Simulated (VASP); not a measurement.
# TiOs: the relaxed cell at several levels, part 2 of 3

Aim: relax TiOs at several levels and hold each cell against experiment. LASPH is on for some levels and off for others; the table marks which. The start is a cell from a database of measured crystal structures.

VASP 6.6.1, plane waves and PAW; the level of theory is named at each step.

Still holding for the runs below: The k-mesh is coarse for a metal.

So far. Step 2 (Relaxation with PBEsol): It ends with forces that vanish by symmetry and a pressure of -0.08 GPa. The volume lies -1.5 % from that of the database's start, which holds the thermal and zero-point expansion of its experiment. The conventional cell has a = 3.064 Å.

## Step 3: Relaxation with LDA

This step: LDA; plane waves and PAW (Os, Ti_sv) (VASP 6.6.1).

LDA, the lowest rung, knows the local density alone.

INCAR reads:

```
SYSTEM = TiOs
PREC = Accurate
ENCUT = 520
EDIFF = 1E-06
NELM = 100
ISMEAR = -1
SIGMA = 0.05
LREAL = .FALSE.
ALGO = Normal
GGA = CA
NBANDS = 16
LORBIT = 11
LWAVE = .FALSE.
LCHARG = .FALSE.
KPAR = 2
IBRION = 2
NSW = 60
ISIF = 3
EDIFFG = -0.01
```

POSCAR reads:

```
TiOs
1.0
    3.0800000000      0.0000000000      0.0000000000
    0.0000000000      3.0800000000      0.0000000000
    0.0000000000      0.0000000000      3.0800000000
Os Ti
1 1
Direct
    0.0000000000      0.0000000000      0.0000000000
    0.5000000000      0.5000000000      0.5000000000
```

KPOINTS reads:

```
Automatic mesh
0
Gamma
7 7 7
0 0 0
```

The projector-augmented-wave data sets are Os and Ti_sv (PBE family, release 64).

Run with:

```console
$ mpirun -np 2 vasp_std
```

The log of the run:

```text
[banner, memory and clock lines left out]
running    2 mpi-ranks, on    1 nodes
 distrk:  each k-point on    1 cores,    2 groups
 distr:  one band on    1 cores,    1 groups

 POSCAR found type information on POSCAR OsTi
 POSCAR found :  2 types and       2 ions
 [... a notice as in an earlier step ...]

 LDA part: xc-table for (Slater(with rela. corr.)+CA(PZ))
 , standard interpolation
 POSCAR, INCAR and KPOINTS ok, starting setup
 FFT: planning ... GRIDC
 FFT: planning ... GRID_SOFT
 FFT: planning ... GRID
 WAVECAR not read
 entering main loop
       N       E                     dE             d eps       ncg     rms          rms(c)
DAV:   1     0.174036767615E+03    0.17404E+03   -0.10528E+04   656   0.144E+03
DAV:   2    -0.891984723103E+01   -0.18296E+03   -0.17745E+03   688   0.411E+02
DAV:   3    -0.244122121686E+02   -0.15492E+02   -0.15315E+02  1040   0.105E+02
DAV:   4    -0.250594349579E+02   -0.64722E+00   -0.64642E+00   736   0.174E+01
DAV:   5    -0.250897479745E+02   -0.30313E-01   -0.30310E-01   872   0.303E+00    0.172E+01
DAV:   6    -0.234746953314E+02    0.16151E+01   -0.10094E+01   720   0.341E+01    0.106E+01
DAV:   7    -0.230131616544E+02    0.46153E+00   -0.58647E+00   888   0.195E+01    0.439E+00
DAV:   8    -0.227492690550E+02    0.26389E+00   -0.13033E+00   736   0.112E+01    0.130E+00
DAV:   9    -0.227469478649E+02    0.23212E-02   -0.72651E-02   744   0.357E+00    0.334E-01
DAV:  10    -0.227477173353E+02   -0.76947E-03   -0.32450E-03   840   0.511E-01    0.165E-01
DAV:  11    -0.227478165098E+02   -0.99175E-04   -0.38650E-04   752   0.174E-01    0.517E-02
DAV:  12    -0.227477996051E+02    0.16905E-04   -0.89899E-05   808   0.102E-01    0.150E-02
DAV:  13    -0.227477993258E+02    0.27930E-06   -0.10193E-05   720   0.338E-02    0.657E-03
DAV:  14    -0.227477992870E+02    0.38726E-07   -0.13153E-06   416   0.147E-02
   1 F= -.22747799E+02 E0= -.22745585E+02  d E =-.227478E+02
 curvature:   0.00 expect dE= 0.000E+00 dE for cont linesearch  0.000E+00
 trial: gam= 0.00000 g(F)=  0.000E+00 g(S)=  0.169E+00 ort = 0.000E+00 (trialstep = 0.100E+01)
 search vector abs. value=  0.169E+00
 bond charge predicted
       N       E                     dE             d eps       ncg     rms          rms(c)
DAV:   1    -0.248226257685E+02   -0.20748E+01   -0.57198E+01   672   0.925E+01    0.156E+01
DAV:   2    -0.229475628763E+02    0.18751E+01   -0.76132E+00   832   0.366E+01    0.625E+00
DAV:   3    -0.227343465576E+02    0.21322E+00   -0.38332E+00   832   0.150E+01    0.412E+00
DAV:   4    -0.225256192263E+02    0.20873E+00   -0.12987E+00   752   0.119E+01    0.145E+00
DAV:   5    -0.225650558388E+02   -0.39437E-01   -0.11235E-01   776   0.274E+00    0.583E-01
DAV:   6    -0.225831910834E+02   -0.18135E-01   -0.34284E-02   984   0.828E-01    0.546E-01
DAV:   7    -0.225962853907E+02   -0.13094E-01   -0.16855E-02   864   0.945E-01    0.237E-01
DAV:   8    -0.225977231152E+02   -0.14377E-02   -0.55419E-03   976   0.399E-01    0.151E-01
DAV:   9    -0.225982156204E+02   -0.49251E-03   -0.56232E-04   872   0.162E-01    0.831E-02
DAV:  10    -0.225983208964E+02   -0.10528E-03   -0.32198E-04   976   0.935E-02    0.445E-02
DAV:  11    -0.225983206307E+02    0.26564E-06   -0.21810E-05   688   0.488E-02    0.123E-02
DAV:  12    -0.225983199482E+02    0.68254E-06   -0.99074E-07   512   0.113E-02
   2 F= -.22598320E+02 E0= -.22596006E+02  d E =0.149479E+00
[...]
3 F= -.22772469E+02 E0= -.22770008E+02  d E =-.246695E-01
 curvature:  -0.13 expect dE=-0.467E-04 dE for cont linesearch -0.467E-04
 ZBRENT: interpolating
 opt :   0.2897  next Energy=   -22.772513 (dE=-0.247E-01)
 bond charge predicted
       N       E                     dE             d eps       ncg     rms          rms(c)
DAV:   1    -0.227728232848E+02   -0.35438E-03   -0.68917E-03   664   0.106E+00    0.188E-01
DAV:   2    -0.227725929967E+02    0.23029E-03   -0.18998E-03   760   0.519E-01    0.877E-02
DAV:   3    -0.227725041504E+02    0.88846E-04   -0.10569E-03   832   0.244E-01    0.562E-02
DAV:   4    -0.227724695720E+02    0.34578E-04   -0.22712E-04   800   0.150E-01    0.151E-02
DAV:   5    -0.227724751398E+02   -0.55678E-05   -0.18978E-05   808   0.380E-02    0.637E-03
DAV:   6    -0.227724770774E+02   -0.19376E-05   -0.36602E-06   768   0.852E-03    0.669E-03
DAV:   7    -0.227724782205E+02   -0.11431E-05   -0.55844E-07   336   0.652E-03    0.463E-03
DAV:   8    -0.227724795979E+02   -0.13774E-05   -0.41623E-06   880   0.126E-02    0.249E-03
DAV:   9    -0.227724795929E+02    0.49918E-08   -0.41743E-07   344   0.482E-03
   4 F= -.22772480E+02 E0= -.22770014E+02  d E =-.246803E-01
 curvature:  -0.12 expect dE=-0.254E-05 dE for cont linesearch -0.254E-05
 trial: gam= 0.00000 g(F)=  0.896E-67 g(S)=  0.208E-04 ort =-0.188E-02 (trialstep = 0.858E+00)
 search vector abs. value=  0.208E-04
 reached required accuracy - stopping structural energy minimisation
```

It took 5.8 s on 2 MPI ranks of Intel Xeon 6975P-C (Granite Rapids), shared host; peak memory 0.26 GiB.

OUTCAR, selected parts (step 3):

```text
The static configuration has the point symmetry O_h .

 Found     20 irreducible k-points:

   NELECT =      20.0000    total number of electrons

 E-fermi :   9.5732

 k-point     1 :       0.0000    0.0000    0.0000
  band No.  band energies     occupation
    ...
      6       4.0038      2.00000
      7       4.0038      2.00000
      8       8.1469      2.00000
      9       8.1469      2.00000
     10       8.1469      2.00000
     11      11.3984      0.00000
     12      11.3984      0.00000
     13      13.3543      0.00000
     14      13.3543      0.00000
     15      13.3543      0.00000
    ...

 k-point     2 :       0.1429    0.0000    0.0000
  band No.  band energies     occupation
    ...
      6       4.2212      2.00000
      7       4.3573      2.00000
      8       8.0718      2.00000
      9       8.0718      2.00000
     10       8.3185      2.00000
     11      10.9417      0.00000
     12      11.5598      0.00000
     13      12.4848      0.00000
     14      12.4848      0.00000
     15      13.0764      0.00000
    ...

  Total        0.0169555      0.0169555      0.0169555     -0.0000000     -0.0000000      0.0000000
  in kB        0.9602253      0.9602253      0.9602253     -0.0000000     -0.0000000      0.0000000
  external PRESSURE =       0.9602253 kB  Pullay stress =       0.0000000 kB

  energy-cutoff  :      520.00
  volume of cell :       28.29
      direct lattice vectors                 reciprocal lattice vectors
     3.047069503 -0.000000000 -0.000000000     0.328184178 -0.000000000  0.000000000
     0.000000000  3.047069503  0.000000000     0.000000000  0.328184178  0.000000000
     0.000000000  0.000000000  3.047069503     0.000000000 -0.000000000  0.328184178

 POSITION                                       TOTAL-FORCE (eV/Angst)
 -----------------------------------------------------------------------------------
      0.00000      0.00000      0.00000        -0.000000      0.000000      0.000000
      1.52353      1.52353      1.52353         0.000000      0.000000      0.000000
 -----------------------------------------------------------------------------------
    total drift:                                0.000000      0.000000     -0.000000

  FREE ENERGIE OF THE ION-ELECTRON SYSTEM (eV)
  ---------------------------------------------------
  free  energy   TOTEN  =       -22.7724795929 eV

  energy  without entropy=      -22.7675483027  energy(sigma->0) =      -22.77001395

 total charge
# of ion       s       p       d       tot
------------------------------------------
    1        0.690   0.631   6.133   7.455
    2        2.257   6.250   1.958  10.465
--------------------------------------------------
tot          2.947   6.882   8.091  17.920

[... 8 parts as in an earlier step ...]

[... 5 further parts left out ...]
```

CONTCAR:

```
TiOs
   1.00000000000000
     3.0470695027099595   -0.0000000000000000   -0.0000000000000000
     0.0000000000000000    3.0470695027099595    0.0000000000000000
     0.0000000000000000    0.0000000000000000    3.0470695027099595
  Os              Ti
     1     1
Direct
     0.0000000000000000    0.0000000000000000    0.0000000000000000
     0.5000000000000000    0.5000000000000000    0.5000000000000000
```

The PAW data sets were made with PBE, though LDA sets exist; this is a small mismatch.

Step by step:

| step | energy less that of the first step (eV) | largest force (eV/Å) | pressure (GPa) | volume (Å³) |
| --- | --- | --- | --- | --- |
| 1 | 0.0000 | 0.0000 | -8.39 | 29.22 |
| 2 | 0.1495 | 0.0000 | 27.36 | 26.10 |
| 3 | -0.0247 | 0.0000 | -0.40 | 28.33 |
| 4 | -0.0247 | 0.0000 | 0.10 | 28.29 |

| conventional cell, symmetrised | before | after | change |
| --- | --- | --- | --- |
| a (Å) | 3.080 | 3.047 | -1.1 % |
| b (Å) | 3.080 | 3.047 | -1.1 % |
| c (Å) | 3.080 | 3.047 | -1.1 % |
| volume (Å³/atom) | 14.61 | 14.15 | -3.2 % |

Final coordinates:

```xyz
2
Lattice="3.0471 0.0000 0.0000 0.0000 3.0471 0.0000 0.0000 0.0000 3.0471" Properties=species:S:1:pos:R:3 pbc="T T T"
Os    0.0000    0.0000    0.0000
Ti    1.5235    1.5235    1.5235
```

Numbers from this step:

| Property | Result |
| --- | --- |
| free energy (TOTEN) | -22.77 eV |
| energy at zero smearing | -22.77 eV |
| Fermi energy | 9.573 eV |
| pressure | 0.09602 GPa |
| SCF cycles over all ionic steps | 51 |

It ends at 14.15 Å³/atom, -3.2 % from the start, with 0.10 GPa left. The conventional cell has a = 3.047 Å.

## Step 4: Relaxation with PBE

This step: PBE; plane waves and PAW (Os, Ti_sv) (VASP 6.6.1).

PBE, the usual starting point, adds the gradient of the density.

Edit INCAR of step 3 so:

```diff
@@ -9,3 +9,3 @@
 ALGO = Normal
-GGA = CA
+GGA = PE
 NBANDS = 16
```

POSCAR is that of step 3.

KPOINTS is that of step 3.

Run with:

```console
$ mpirun -np 2 vasp_std
```

The log of the run:

```text
[banner, memory and clock lines left out]
running    2 mpi-ranks, on    1 nodes
[...]
LDA part: xc-table for (Slater+PW92), standard interpolation
 POSCAR, INCAR and KPOINTS ok, starting setup
[...]
entering main loop
       N       E                     dE             d eps       ncg     rms          rms(c)
DAV:   1     0.177255481481E+03    0.17726E+03   -0.10556E+04   656   0.144E+03
DAV:   2    -0.629557690665E+01   -0.18355E+03   -0.17791E+03   696   0.412E+02
DAV:   3    -0.219037483774E+02   -0.15608E+02   -0.15437E+02  1048   0.106E+02
DAV:   4    -0.225374626654E+02   -0.63371E+00   -0.63325E+00   728   0.176E+01
[...]
DAV:  12    -0.205041816233E+02    0.24201E-04   -0.55625E-05   840   0.760E-02    0.131E-02
DAV:  13    -0.205041826496E+02   -0.10263E-05   -0.73730E-06   680   0.255E-02    0.618E-03
DAV:  14    -0.205041829303E+02   -0.28071E-06   -0.13498E-06   456   0.134E-02
   1 F= -.20504183E+02 E0= -.20502408E+02  d E =-.205042E+02
[...]
DAV:  10    -0.204805962895E+02   -0.13378E-04   -0.40131E-05   968   0.409E-02    0.684E-03
DAV:  11    -0.204805967233E+02   -0.43383E-06   -0.47802E-06   680   0.141E-02
   2 F= -.20480597E+02 E0= -.20479046E+02  d E =0.235862E-01
 trial-energy change:    0.023586  1 .order    0.022497   -0.036140    0.081134
 step:   0.2965(harm=  0.3082)  dis= 0.00000  next Energy=   -20.509513 (dE=-0.533E-02)
[...]
N       E                     dE             d eps       ncg     rms          rms(c)
DAV:   1    -0.207462202827E+02   -0.26562E+00   -0.58357E+00   664   0.294E+01    0.462E+00
DAV:   2    -0.205666129977E+02    0.17961E+00   -0.11544E+00   776   0.126E+01    0.207E+00
DAV:   3    -0.205299291542E+02    0.36684E-01   -0.66761E-01   832   0.583E+00    0.147E+00
DAV:   4    -0.205019862510E+02    0.27943E-01   -0.17551E-01   736   0.401E+00    0.387E-01
[...]
DAV:   9    -0.205094188502E+02   -0.15536E-04   -0.24220E-05   760   0.297E-02    0.269E-02
DAV:  10    -0.205094301231E+02   -0.11273E-04   -0.18487E-05   904   0.300E-02    0.868E-03
DAV:  11    -0.205094308936E+02   -0.77048E-06   -0.26605E-06   656   0.114E-02
   3 F= -.20509431E+02 E0= -.20507773E+02  d E =-.524796E-02
[...]
reached required accuracy - stopping structural energy minimisation
```

Run time: 5.2 s. Hardware: 2 MPI ranks; peak memory 0.26 GiB; 9.4 s of CPU time.

OUTCAR, selected parts (step 4):

```text
  Total       -0.0106202     -0.0106202     -0.0106202     -0.0000000      0.0000000      0.0000000
  in kB       -0.5736182     -0.5736182     -0.5736182     -0.0000000      0.0000000      0.0000000
  external PRESSURE =      -0.5736182 kB  Pullay stress =       0.0000000 kB

 POSITION                                       TOTAL-FORCE (eV/Angst)
 -----------------------------------------------------------------------------------
      0.00000      0.00000      0.00000         0.000000      0.000000      0.000000
      1.54778      1.54778      1.54778        -0.000000      0.000000      0.000000
 -----------------------------------------------------------------------------------
    total drift:                                0.000000      0.000000     -0.000000

  FREE ENERGIE OF THE ION-ELECTRON SYSTEM (eV)
  ---------------------------------------------------
  free  energy   TOTEN  =       -20.5094308936 eV

  energy  without entropy=      -20.5061142770  energy(sigma->0) =      -20.50777259

[... 2 parts as in an earlier step ...]

[... 2 further parts left out ...]
[key lines of the parts left out:]
E-fermi :   9.1941
```

Relaxation path:

| step | energy less that of the first step (eV) | largest force (eV/Å) | pressure (GPa) | volume (Å³) |
| --- | --- | --- | --- | --- |
| 1 | 0.0000 | 0.0000 | 3.88 | 29.22 |
| 2 | 0.0236 | 0.0000 | -8.27 | 30.74 |
| 3 | -0.0052 | 0.0000 | -0.06 | 29.66 |

| conventional cell, symmetrised | before | after | change |
| --- | --- | --- | --- |
| a (Å) | 3.080 | 3.096 | +0.5 % |
| b (Å) | 3.080 | 3.096 | +0.5 % |
| c (Å) | 3.080 | 3.096 | +0.5 % |
| volume (Å³/atom) | 14.61 | 14.83 | +1.5 % |

Final coordinates:

```cif
data_structure
_symmetry_space_group_name_H-M 'P 1'
_symmetry_Int_Tables_number 1
_cell_length_a 3.0956
_cell_length_b 3.0956
_cell_length_c 3.0956
_cell_angle_alpha 90.000
_cell_angle_beta 90.000
_cell_angle_gamma 90.000
_cell_volume 29.66
loop_
_atom_site_label
_atom_site_type_symbol
_atom_site_fract_x
_atom_site_fract_y
_atom_site_fract_z
_atom_site_occupancy
Os1 Os 0.00000 0.00000 0.00000 1
Ti2 Ti 0.50000 0.50000 0.50000 1
```

It ends at 14.83 Å³/atom, +1.5 % from the start, with -0.06 GPa left. The conventional cell has a = 3.096 Å.

## Step 5: Relaxation with r2SCAN

This step: r2SCAN; plane waves and PAW (Os, Ti_sv) (VASP 6.6.1).

r2SCAN adds the kinetic-energy density, costs more than a GGA and is run with LASPH.

Edit INCAR of step 4 so:

```diff
@@ -9,3 +9,4 @@
 ALGO = Normal
-GGA = PE
+METAGGA = R2SCAN
+LASPH = .TRUE.
 NBANDS = 16
```

POSCAR is that of step 4.

KPOINTS is that of step 4.

Run with:

```console
$ mpirun -np 2 vasp_std
```

The log of the run:

```text
[banner, memory and clock lines left out]
running    2 mpi-ranks, on    1 nodes
[...]
[... a notice as in an earlier step ...]

 LDA part: xc-table for (None), standard interpolation
 POSCAR, INCAR and KPOINTS ok, starting setup
[...]
entering main loop
       N       E                     dE             d eps       ncg     rms          rms(c)
DAV:   1     0.138163216939E+03    0.13816E+03   -0.10835E+04   648   0.148E+03
DAV:   2    -0.556339131078E+02   -0.19380E+03   -0.18797E+03   696   0.430E+02
DAV:   3    -0.730018003037E+02   -0.17368E+02   -0.17161E+02  1072   0.113E+02
DAV:   4    -0.737503288100E+02   -0.74853E+00   -0.74719E+00   752   0.191E+01
[...]
DAV:  14    -0.676176405771E+02   -0.15645E-05   -0.45035E-06   696   0.239E-02    0.481E-03
DAV:  15    -0.676176416002E+02   -0.10231E-05   -0.34226E-07   352   0.698E-03    0.145E-03
DAV:  16    -0.676176415417E+02    0.58529E-07   -0.10793E-07   344   0.343E-03
   1 F= -.67617642E+02 E0= -.67616327E+02  d E =-.676176E+02
[...]
DAV:   9    -0.676137413707E+02   -0.35476E-05   -0.10423E-05   712   0.275E-02    0.748E-03
DAV:  10    -0.676137413269E+02    0.43823E-07   -0.50698E-07   432   0.574E-03
   2 F= -.67613741E+02 E0= -.67612411E+02  d E =0.390021E-02
 trial-energy change:    0.003900  1 .order    0.003726   -0.004940    0.012391
 step:   0.2730(harm=  0.2850)  dis= 0.00000  next Energy=   -67.618312 (dE=-0.671E-03)
[...]
N       E                     dE             d eps       ncg     rms          rms(c)
DAV:   1    -0.676489847540E+02   -0.35243E-01   -0.82607E-01   640   0.118E+01    0.171E+00
DAV:   2    -0.676258803649E+02    0.23104E-01   -0.15308E-01   752   0.491E+00    0.744E-01
DAV:   3    -0.676198343990E+02    0.60460E-02   -0.71833E-02   824   0.189E+00    0.477E-01
DAV:   4    -0.676175171022E+02    0.23173E-02   -0.23234E-02   816   0.140E+00    0.154E-01
[...]
DAV:   8    -0.676183029027E+02   -0.17579E-04   -0.35840E-05   864   0.569E-02    0.141E-02
DAV:   9    -0.676183087298E+02   -0.58272E-05   -0.10907E-05   928   0.249E-02    0.495E-03
DAV:  10    -0.676183089126E+02   -0.18273E-06   -0.69322E-07   400   0.836E-03
   3 F= -.67618309E+02 E0= -.67616992E+02  d E =-.667371E-03
[...]
reached required accuracy - stopping structural energy minimisation
```

The job ended after 20 s (2 MPI ranks; peak memory 0.28 GiB).

(Continued in part 3 of 3.)

[Lines on the potential files, build, host, timing and source positions are cut from VASP's logs without a mark.]

[Logs are printed without paths, hosts, clocks, repeated set-up lines and the standing remarks that a program may print on its own settings, such as how far it seeks lower states.]

[Hosts, paths, dates, database ids (printed as entryN), source tags and the programs' standing remarks are cut or masked in the printed files.]

[A measured line is paired with the nearest computed mode of its activity, which favours agreement.]

[In band tables of VASP the shares of atoms and orbitals are scaled to a sum of 1 inside the atoms' spheres.]
